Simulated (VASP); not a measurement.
Data:

```xyz
3
Lattice="0.0000 3.6717 3.6717 3.6717 0.0000 3.6717 3.6717 3.6717 0.0000" Properties=species:S:1:pos:R:3 pbc="T T T"
K      1.8359     1.8359     1.8359
K      5.5076     5.5076     5.5076
S      0.0000     0.0000     0.0000
```

Level of theory: PBE GGA with D3 dispersion (Becke-Johnson damping), VASP's PBE PAW potentials (set 64) (plane waves; VASP). Numerical set-up: 520 eV cut-off, 5×5×5 Γ-centred mesh, Gaussian smearing of 0.050 eV, potentials K_sv S.

Problem. Give the energy at these volumes per atom, relative to the lowest: 30.89, 31.87, 32.86, 33.84, 34.83 Å³.

Solution. 9.7, 2.6, 0.0, 1.3, 5.9 meV/atom. A third-order Birch-Murnaghan fit gives B0 = 20.6 GPa and B0′ = 4.2.

Measured: a 7.391 Å (computed value off by -0.6 %), as given by Syrotyuk et al., Condensed Matter Physics (2015), arXiv:1510.06546. The calculation is for a static lattice, while the measured a holds thermal and zero-point effects, which are part of the difference.

The compound is K2S in the antifluorite structure. It was relaxed first.
